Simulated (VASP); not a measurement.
# TaCo3 (Pm-3m) in VASP: further runs

Runs on TaCo3. Level: PBEsol. Tasks: single point.

Program: VASP 6.6.1. These are calculated values, not measurements. Logs are shortened: lines on timing, memory, paths and dates and some standing lists are left out, and cuts for length are marked.

## Step 1: Starting point

The structure is cubic, space group Pm-3m (No. 221). The conventional cell has a = 3.670 Å, b = 3.670 Å, c = 3.670 Å, α = 90.00°, β = 90.00°, γ = 90.00°. Ta (site symmetry m-3m) is surrounded by 12 Co at 2.60 Å. Around Co (site symmetry 4/mmm) lie 4 Ta at 2.60 Å and 8 Co at 2.60 Å.

## Step 2: Single point, PBEsol, collinear spin, typed start

INCAR

```
SYSTEM = TaCo3
  ALGO = Fast
  EDIFF = 1E-6
  ENCUT = 520
  GGA = PS
  ISIF = 2
  ISMEAR = -1
  ISPIN = 2
  LASPH = .True.
  LCHARG = .False.
  LMAXMIX = 4
  LORBIT = 11
  LREAL = .False.
  LWAVE = .False.
  MAGMOM = 0 2 2 2
  NBANDS = 31
  NELM = 150
  PREC = Accurate
  SIGMA = 0.05
```

KPOINTS

```
k-points
0
Gamma
  7 7 7
  0 0 0
```

POSCAR

```
TaCo3
1.0
    3.6700000000      0.0000000000      0.0000000000
    0.0000000000      3.6700000000      0.0000000000
    0.0000000000      0.0000000000      3.6700000000
Ta Co
1 3
Direct
    0.0000000000      0.0000000000      0.0000000000
    0.5000000000      0.5000000000      0.0000000000
    0.5000000000      0.0000000000      0.5000000000
    0.0000000000      0.5000000000      0.5000000000
```

Potentials or basis: VASP PAW PBE potentials, release 64 (Ta_pv, Co).

On the command line:

```bash
> cat potpaw_PBE.64/Ta_pv/POTCAR potpaw_PBE.64/Co/POTCAR > POTCAR
> mpirun -np 1 vasp_std > vasp.out
```

OUTCAR:

```text
SYSTEM = TaCo3
   EDIFF = 1E-6
   ENCUT = 520
   GGA = PS
   ISIF = 2
   ISMEAR = -1
   ISPIN = 2
   LASPH = .True.
   LORBIT = 11
   LREAL = .False.
   NELM = 150
   PREC = Accurate

 ion  position               nearest neighbor table
   1  0.000  0.000  0.000-   2 2.60   3 2.60   4 2.60   3 2.60   4 2.60   2 2.60   4 2.60   4 2.60
                             2 2.60   3 2.60   3 2.60   2 2.60
   2  0.500  0.500  0.000-   1 2.60   3 2.60   4 2.60   3 2.60   4 2.60   1 2.60   3 2.60   3 2.60
                             1 2.60   4 2.60   4 2.60   1 2.60
   3  0.500  0.000  0.500-   1 2.60   2 2.60   4 2.60   1 2.60   2 2.60   2 2.60   4 2.60   2 2.60
                             1 2.60   4 2.60   1 2.60   4 2.60
   4  0.000  0.500  0.500-   1 2.60   2 2.60   3 2.60   1 2.60   2 2.60   1 2.60   3 2.60   1 2.60
                             2 2.60   3 2.60   2 2.60   3 2.60

  LATTYP: Found a simple cubic cell.
 ALAT       =     3.6700000000

  Lattice vectors:

 A1 = (   3.6700000000,   0.0000000000,   0.0000000000)
 A2 = (   0.0000000000,   3.6700000000,   0.0000000000)
 A3 = (   0.0000000000,   0.0000000000,   3.6700000000)

Analysis of symmetry for initial positions (statically):
=====================================================================
 Subroutine PRICEL returns:
 Original cell was already a primitive cell.

 Routine SETGRP: Setting up the symmetry group for a
 simple cubic supercell.

 Subroutine GETGRP returns: Found 48 space group operations
 (whereof 48 operations were pure point group operations)
 out of a pool of 48 trial point group operations.

The static configuration has the point symmetry O_h .

Analysis of symmetry for dynamics (positions and initial velocities):
=====================================================================
 Subroutine PRICEL returns:
 Original cell was already a primitive cell.

 Routine SETGRP: Setting up the symmetry group for a
 simple cubic supercell.

 Subroutine GETGRP returns: Found 48 space group operations
 (whereof 48 operations were pure point group operations)
 out of a pool of 48 trial point group operations.

The dynamic configuration has the point symmetry O_h .

Analysis of structural, dynamic, and magnetic symmetry:
=====================================================================
 Subroutine PRICEL returns:
 Original cell was already a primitive cell.

 Routine SETGRP: Setting up the symmetry group for a
 simple cubic supercell.

 Subroutine GETGRP returns: Found 48 space group operations
 (whereof 48 operations were pure point group operations)
 out of a pool of 48 trial point group operations.

The overall configuration has the point symmetry O_h .

 Subroutine INISYM returns: Found 48 space group operations
 (whereof 48 operations are pure point group operations),
 and found     1 'primitive' translations

----------------------------------------------------------------------------------------

                                     Primitive cell

  volume of cell :      49.4309

  direct lattice vectors                    reciprocal lattice vectors
     3.670000000  0.000000000  0.000000000     0.272479564  0.000000000  0.000000000
     0.000000000  3.670000000  0.000000000     0.000000000  0.272479564  0.000000000
     0.000000000  0.000000000  3.670000000     0.000000000  0.000000000  0.272479564

  length of vectors
     3.670000000  3.670000000  3.670000000     0.272479564  0.272479564  0.272479564

  position of ions in fractional coordinates (direct lattice)
     0.000000000  0.000000000  0.000000000
     0.500000000  0.500000000  0.000000000
     0.500000000  0.000000000  0.500000000
     0.000000000  0.500000000  0.500000000

  ion indices of the primitive-cell ions
   primitive index   ion index
                 1           1
                 2           2
                 3           3
                 4           4

----------------------------------------------------------------------------------------

 KPOINTS: k-points

Automatic generation of k-mesh.
 Grid dimensions read from file:
 generate k-points for:    7    7    7

 Generating k-lattice:

  Cartesian coordinates                     Fractional coordinates (reciprocal lattice)
     0.038925652  0.000000000  0.000000000     0.142857143  0.000000000  0.000000000
     0.000000000  0.038925652  0.000000000     0.000000000  0.142857143  0.000000000
     0.000000000  0.000000000  0.038925652     0.000000000  0.000000000  0.142857143

  Length of vectors
     0.038925652  0.038925652  0.038925652

  Shift w.r.t. Gamma in fractional coordinates (k-lattice)
     0.000000000  0.000000000  0.000000000

 Subroutine IBZKPT returns following result:
 ===========================================

 Found     20 irreducible k-points:

 Following reciprocal coordinates:
            Coordinates               Weight
  0.000000  0.000000  0.000000      1.000000
  0.142857  0.000000  0.000000      6.000000
  0.285714  0.000000  0.000000      6.000000
  0.428571  0.000000  0.000000      6.000000
  0.142857  0.142857  0.000000     12.000000
  0.285714  0.142857  0.000000     24.000000
[... 12 lines left out ...]
  0.428571  0.428571  0.285714     24.000000
  0.428571  0.428571  0.428571      8.000000
   k-points           NKPTS =     20   k-points in BZ     NKDIM =     20   number of bands    NBANDS=     31
   number of dos      NEDOS =    301   number of ions     NIONS =      4
   total plane-waves  NPLWV =  21952
   dimension x,y,z NGX =    28 NGY =   28 NGZ =   28
   dimension x,y,z NGXF=    56 NGYF=   56 NGZF=   56
   ions per type =               1   3
   NGX,Y,Z   is equivalent  to a cutoff of  12.68, 12.68, 12.68 a.u.
   NGXF,Y,Z  is equivalent  to a cutoff of  25.37, 25.37, 25.37 a.u.
 SYSTEM =  TaCo3
   PREC   = accura    normal or accurate (medium, high low for compatibility)
   ISTART =      0    job   : 0-new  1-cont  2-samecut
   ICHARG =      2    charge: 1-file 2-atom 10-const
   ISPIN  =      2    spin polarized calculation?
   LNONCOLLINEAR =      F non collinear calculations
   LSORBIT =      F    spin-orbit coupling
   LASPH  =      T    aspherical Exc in radial PAW
   ENCUT  =  520.0 eV  38.22 Ry    6.18 a.u.   6.82  6.82  6.82*2*pi/ulx,y,z
   NELM   =    150;   NELMIN=  2; NELMDL= -5     # of ELM steps
   EDIFF  = 0.1E-05   stopping-criterion for ELM
   LREAL  =      F    real-space projection
   EDIFFG = 0.1E-04   stopping-criterion for IOM
   NSW    =      0    number of steps for IOM
   IBRION =     -1    ionic relax: 0-MD 1-quasi-New 2-CG
   NFREE  =      0    steps in history (QN), initial steepest desc. (CG)
   ISIF   =      2    stress and relaxation
   ISYM   =      2    0-nonsym 1-usesym 2-fastsym
   POTIM  = 0.5000    time-step for ionic-motion
   TEBEG  =    0.0;   TEEND  =   0.0 temperature during run
   PSTRESS=    0.0 pullay stress
   NELECT =      38.0000    total number of electrons
   NUPDOWN=      -1.0000    fix difference up-down
   EMIN   =  10.00;   EMAX   =-10.00  energy-range for DOS
   EFERMI =   0.00;   METHOD = LEGACY
   ISMEAR =    -1;   SIGMA  =   0.05  broadening in eV -4-tet -1-fermi 0-gaus
   EFERMI_NEDOS =   21; number of points for ismear=-14 and -15
   IALGO  =     68    algorithm
   IMIX   =      4    mixing-type and parameters
     AMIX     =   0.40;   BMIX     =  1.00
     AMIX_MAG =   1.60;   BMIX_MAG =  1.00
  volume/ion in A,a.u.               =      12.36        83.39
  Fermi-wavevector in a.u.,A,eV,Ry     =   1.499696  2.834015 30.600711  2.249089
  Thomas-Fermi vector in A             =   2.611293
   LORBIT       =     11    0 simple, 1 ext, 2 COOP (PROOUT), +10 PAW based schemes
   GGA     = PS    functional components
   LHFCALC =     F    Hartree Fock is set to
   AEXX    =    0.0000 exact exchange contribution
   IVDW    =     0    specifies the selected vdW correction
   LEPSILON=     F    determine dielectric tensor
   LRPA    =     F    only Hartree local field effects (RPA)
 spin polarized calculation
 RMM-DIIS sequential band-by-band and
  energy-cutoff  :      520.00
  volume of cell :       49.43
 maximum number of plane-waves:      1357
 NGX is ok and might be reduce to    28
   NGX = 13   NGY = 13   NGZ = 13

 number of electron      37.9999980 magnetization       0.0013283

 Free energy of the ion-electron system (eV)
  ---------------------------------------------------
  ext. energy  EPLUGINS =         0.00000000
  ---------------------------------------------------
  free energy    TOTEN  =       -36.71199296 eV

  energy without entropy =      -36.67789866  energy(sigma->0) =      -36.69494581

 E-fermi :   8.5653     XC(G=0): -13.4090

 val. band max:        8.5305123945   @ k =   0.2857   0.1429   0.0000
 cond. band min:       8.5954991366   @ k =   0.2857   0.2857   0.0000
 fundamental gap:      0.0649867421
 Fermi energy:         8.5652936513

 spin component 1

 k-point     1 :       0.0000    0.0000    0.0000
  band No.  band energies     occupation
      1     -25.6943      1.00000
      2     -25.6943      1.00000
      3     -25.6943      1.00000
      4      -0.0522      1.00000
      5       3.6566      1.00000
      6       3.6566      1.00000
[... 669 lines left out ...]
     30      18.7406      0.00000
     31      19.1251      0.00000
 Fermi energy:         8.5652936513

 spin component 2

 k-point     1 :       0.0000    0.0000    0.0000
  band No.  band energies     occupation
      1     -25.6946      1.00000
      2     -25.6946      1.00000
      3     -25.6946      1.00000
      4      -0.0523      1.00000
      5       3.6567      1.00000
      6       3.6567      1.00000
[... 669 lines left out ...]
     30      18.7405      0.00000
     31      19.1251      0.00000

------------------------ aborting loop because EDIFF is reached ----------------------------------------

  FORCE on cell =-STRESS in cart. coord.  units (eV):
  Direction    XX          YY          ZZ          XY          YZ          ZX
  --------------------------------------------------------------------------------------
  -------------------------------------------------------------------------------------
  Total       -4.9204180     -4.9204180     -4.9204180      0.0000000      0.0000000     -0.0000000
  in kB     -159.4829967   -159.4829967   -159.4829967      0.0000000      0.0000000     -0.0000000
  external PRESSURE =    -159.4829967 kB  Pullay stress =       0.0000000 kB

 VOLUME and BASIS-vectors are now :
 -----------------------------------------------------------------------------
  energy-cutoff  :      520.00
  volume of cell :       49.43
      direct lattice vectors                 reciprocal lattice vectors
     3.670000000  0.000000000  0.000000000     0.272479564  0.000000000  0.000000000
     0.000000000  3.670000000  0.000000000     0.000000000  0.272479564  0.000000000
     0.000000000  0.000000000  3.670000000     0.000000000  0.000000000  0.272479564

 POSITION                                       TOTAL-FORCE (eV/Angst)
 -----------------------------------------------------------------------------------
      0.00000      0.00000      0.00000         0.000000      0.000000      0.000000
      1.83500      1.83500      0.00000         0.000000      0.000000      0.000000
      1.83500      0.00000      1.83500         0.000000      0.000000      0.000000
      0.00000      1.83500      1.83500         0.000000      0.000000      0.000000
 -----------------------------------------------------------------------------------
    total drift:                                0.000000      0.000000      0.000000

  FREE ENERGIE OF THE ION-ELECTRON SYSTEM (eV)
  ---------------------------------------------------
  free  energy   TOTEN  =       -36.7119929565 eV

  energy  without entropy=      -36.6778986571  energy(sigma->0) =      -36.69494581

 total charge

# of ion       s       p       d       tot
------------------------------------------
    1        0.402   6.204   2.291   8.897
    2        0.491   0.513   7.336   8.340
    3        0.491   0.513   7.336   8.340
    4        0.491   0.513   7.336   8.340
--------------------------------------------------
tot          1.873   7.744  24.300  33.918

 magnetization (x)

# of ion       s       p       d       tot
------------------------------------------
    1       -0.000  -0.000  -0.000  -0.000
    2       -0.000  -0.000   0.001   0.001
    3       -0.000  -0.000   0.001   0.001
    4       -0.000  -0.000   0.001   0.001
--------------------------------------------------
tot         -0.000  -0.000   0.002   0.002
```

Wall time 60 s (1 thread of AMD EPYC 9R45 (Zen 5), shared host); peak memory 0.17 GiB.

Results:

```
Free energy                                           : -36.7120 eV
Pressure                                              : -15.9 GPa
Band gap on the k mesh                                : none (metal or under the smearing width)
Net moment                                            : 0.00 μB per cell
Valence electrons inside the program's atomic spheres : Ta 8.90; Co 8.34
```

Caveat: the starting moments collapsed, and a magnetic state may lie lower; so large a pressure means that the cell lies far from this level's equilibrium, or that cutoff or potentials fall short; the potentials were made for another functional, which shifts forces and pressure.

## Step 3: Single point, PBEsol, collinear spin, typed start (volume scaled by 1.02)

INCAR

```
ALGO = Fast
EDIFF = 1E-7
ENCUT = 520
GGA = PS
ISIF = 2
ISMEAR = -1
ISPIN = 2
LASPH = True
LCHARG = True
LELF = True
LMAXMIX = 4
LORBIT = 11
LREAL = False
LVHAR = True
LWAVE = False
MAGMOM = 0 2 2 2
NBANDS = 31
NELM = 150
PREC = Accurate
SIGMA = 0.05
```

KPOINTS

```
k-points
0
Gamma
  7 7 7
```

POSCAR

```
TaCo3
1.0
    3.6943053441      0.0000000000      0.0000000000
    0.0000000000      3.6943053441      0.0000000000
    0.0000000000      0.0000000000      3.6943053441
Ta Co
1 3
Direct
    0.0000000000      0.0000000000      0.0000000000
    0.5000000000      0.5000000000      0.0000000000
    0.5000000000      0.0000000000      0.5000000000
    0.0000000000      0.5000000000      0.5000000000
```

Potentials or basis: VASP PAW PBE potentials, release 64 (Ta_pv, Co).

On the command line:

```bash
> cat potpaw_PBE.64/Ta_pv/POTCAR potpaw_PBE.64/Co/POTCAR > POTCAR
> mpirun -np 1 vasp_std > vasp.out
```

OUTCAR:

```text
EDIFF = 1E-7
   ENCUT = 520
   GGA = PS
   ISIF = 2
   ISMEAR = -1
   ISPIN = 2
   LASPH = True
   LORBIT = 11
   LREAL = False
   NELM = 150
   PREC = Accurate

 ion  position               nearest neighbor table
   1  0.000  0.000  0.000-   2 2.61   3 2.61   4 2.61   3 2.61   4 2.61   2 2.61   4 2.61   4 2.61
                             2 2.61   3 2.61   3 2.61   2 2.61
   2  0.500  0.500  0.000-   1 2.61   3 2.61   4 2.61   3 2.61   4 2.61   1 2.61   3 2.61   3 2.61
                             1 2.61   4 2.61   4 2.61   1 2.61
   3  0.500  0.000  0.500-   1 2.61   2 2.61   4 2.61   1 2.61   2 2.61   2 2.61   4 2.61   2 2.61
                             1 2.61   4 2.61   1 2.61   4 2.61
[... 1590 lines left out ...]
     0.000000000  0.000000000  3.694305344     0.000000000  0.000000000  0.270686883

 POSITION                                       TOTAL-FORCE (eV/Angst)
 -----------------------------------------------------------------------------------
      0.00000      0.00000      0.00000         0.000000      0.000000      0.000000
      1.84715      1.84715      0.00000         0.000000      0.000000      0.000000
      1.84715      0.00000      1.84715         0.000000      0.000000      0.000000
      0.00000      1.84715      1.84715         0.000000      0.000000      0.000000
 -----------------------------------------------------------------------------------
    total drift:                                0.000000      0.000000      0.000000

  FREE ENERGIE OF THE ION-ELECTRON SYSTEM (eV)
  ---------------------------------------------------
  free  energy   TOTEN  =       -36.5975633366 eV

  energy  without entropy=      -36.5540744550  energy(sigma->0) =      -36.57581890

 total charge

# of ion       s       p       d       tot
------------------------------------------
    1        0.396   6.197   2.267   8.860
    2        0.482   0.497   7.323   8.302
    3        0.482   0.497   7.323   8.302
    4        0.482   0.497   7.323   8.302
--------------------------------------------------
tot          1.843   7.687  24.237  33.767

 magnetization (x)

# of ion       s       p       d       tot
------------------------------------------
    1       -0.003  -0.010  -0.108  -0.122
    2       -0.002  -0.010   0.358   0.345
    3       -0.002  -0.010   0.358   0.345
    4       -0.002  -0.010   0.358   0.345
--------------------------------------------------
tot         -0.011  -0.042   0.966   0.913
```

stdout:

```text
POSCAR found type information on POSCAR TaCo
 POSCAR found :  2 types and       4 ions
 scaLAPACK will be used
 -----------------------------------------------------------------------------
|                                                                             |
|                                                                             |
|     You enforced a specific xc type in the INCAR file but a different       |
|     I HOPE YOU KNOW WHAT YOU ARE DOING!                                     |
|                                                                             |
 -----------------------------------------------------------------------------

 LDA part: xc-table for (Slater+PW92), standard interpolation
 POSCAR, INCAR and KPOINTS ok, starting setup
 FFT: planning ... GRIDC
 FFT: planning ... GRID_SOFT
 FFT: planning ... GRID
 WAVECAR not read
 entering main loop
```

It took 65 s on 1 thread of AMD EPYC 9R45 (Zen 5), shared host; peak memory 0.17 GiB.

What came out:

```yaml
Free_energy: -36.5976 eV
Pressure: -19.0 GPa
Band_gap_on_the_k_mesh: none (metal or under the smearing width)
Net_moment: 0.86 μB per cell
Site_moments: Ta -0.12; Co +0.34 μB
Valence_electrons_inside_the_program's_atomic_spheres: Ta 8.86; Co 8.30
```

Caveat: so large a pressure means that the cell lies far from this level's equilibrium, or that cutoff or potentials fall short; the potentials were made for another functional, which shifts forces and pressure. Spin-orbit coupling is left out, which matters for the levels of Ta.
